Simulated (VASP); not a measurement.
Method: PW91 GGA, VASP's PBE PAW potentials (set 64) (plane waves; VASP 6.6.1). For the first row: Settings: 520 eV cut-off, 16×16×8 Γ-centred mesh, first-order Methfessel-Paxton smearing of 0.10 eV, potentials Zn.

| system | energy (eV/atom) |
|---|---|
| Zn (hcp) | -1.1126 |
| Zn atom | 0.0026 |

The atom has a closed shell and no net spin, and sits in a large box without symmetry; no zero-point energy is added.

The cohesive energy is the free atom's energy less the crystal's energy per atom: 0.0026 − (-1.1126) = 1.115 eV/atom. Measured: 1.380 eV/atom at 0 K (as given by Subrata Jana et al., The Journal of Chemical Physics (2018), arXiv:1807.00350; finite-temperature (and zero-point) corrections as in the cited sets).

The compound is Zn in the hcp structure.
